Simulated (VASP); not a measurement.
A run of VASP 6.6.1:

INCAR

```
  ALGO = Fast
  EDIFF = 1E-6
  ENCUT = 520
  GGA = PE
  ISIF = 2
  ISMEAR = -1
  LASPH = True
  LCHARG = False
  LREAL = Auto
  LWAVE = False
  NBANDS = 114
  NELECT = 192.0
  NELM = 100
  PREC = Accurate
  SIGMA = 0.01
```

File KPOINTS:

```
k-points
0
Gamma
  3 3 3
```

The input POSCAR:

```
Ca8TeF15
1.0
    0.0000000000      5.5160519364      5.5160519364
    5.5160519364      0.0000000000      5.5160519364
    5.5160519364      5.5160519364      0.0000000000
Ca Te F
8 1 15
Direct
   -0.0016979767     -0.0016979767     -0.0016979767
   -0.0016979767     -0.0016979767      0.5050939300
   -0.0016979767      0.5050939300     -0.0016979767
   -0.0366231147      0.5122077049      0.5122077049
    0.5050939300     -0.0016979767     -0.0016979767
    0.5122077049     -0.0366231147      0.5122077049
    0.5122077049      0.5122077049     -0.0366231147
    0.5122077049      0.5122077049      0.5122077049
    0.3750000000      0.3750000000      0.3750000000
    0.3795318169      0.3795318169      0.8704681831
    0.3795318169      0.8704681831      0.3795318169
    0.3795318169      0.8704681831      0.8704681831
    0.8704681831      0.3795318169      0.3795318169
    0.8704681831      0.3795318169      0.8704681831
    0.8704681831      0.8704681831      0.3795318169
    0.8750000000      0.8750000000      0.8750000000
    0.1250000000      0.1250000000      0.1250000000
    0.1037155367      0.1037155367      0.6462844633
    0.1037155367      0.6462844633      0.1037155367
    0.1037155367      0.6462844633      0.6462844633
    0.6462844633      0.1037155367      0.1037155367
    0.6462844633      0.1037155367      0.6462844633
    0.6462844633      0.6462844633      0.1037155367
    0.6250000000      0.6250000000      0.6250000000
```

Potentials or basis: VASP PAW PBE potentials, release 64 (Ca_sv, Te, F).

Command:

```bash
$ cat potpaw_PBE.64/Ca_sv/POTCAR potpaw_PBE.64/Te/POTCAR potpaw_PBE.64/F/POTCAR > POTCAR
$ mpirun -np 1 vasp_std > vasp.out
```

Hardware: 1 thread of Intel(R) Xeon(R) Platinum 8488C (Sapphire Rapids), on a shared host.

How long does it take, and how much memory?

Wall time 6.9 min on 1 thread of Intel(R) Xeon(R) Platinum 8488C (Sapphire Rapids), on a shared host, peak memory 0.53 GiB. Counts: scf iterations 25, k points 4.
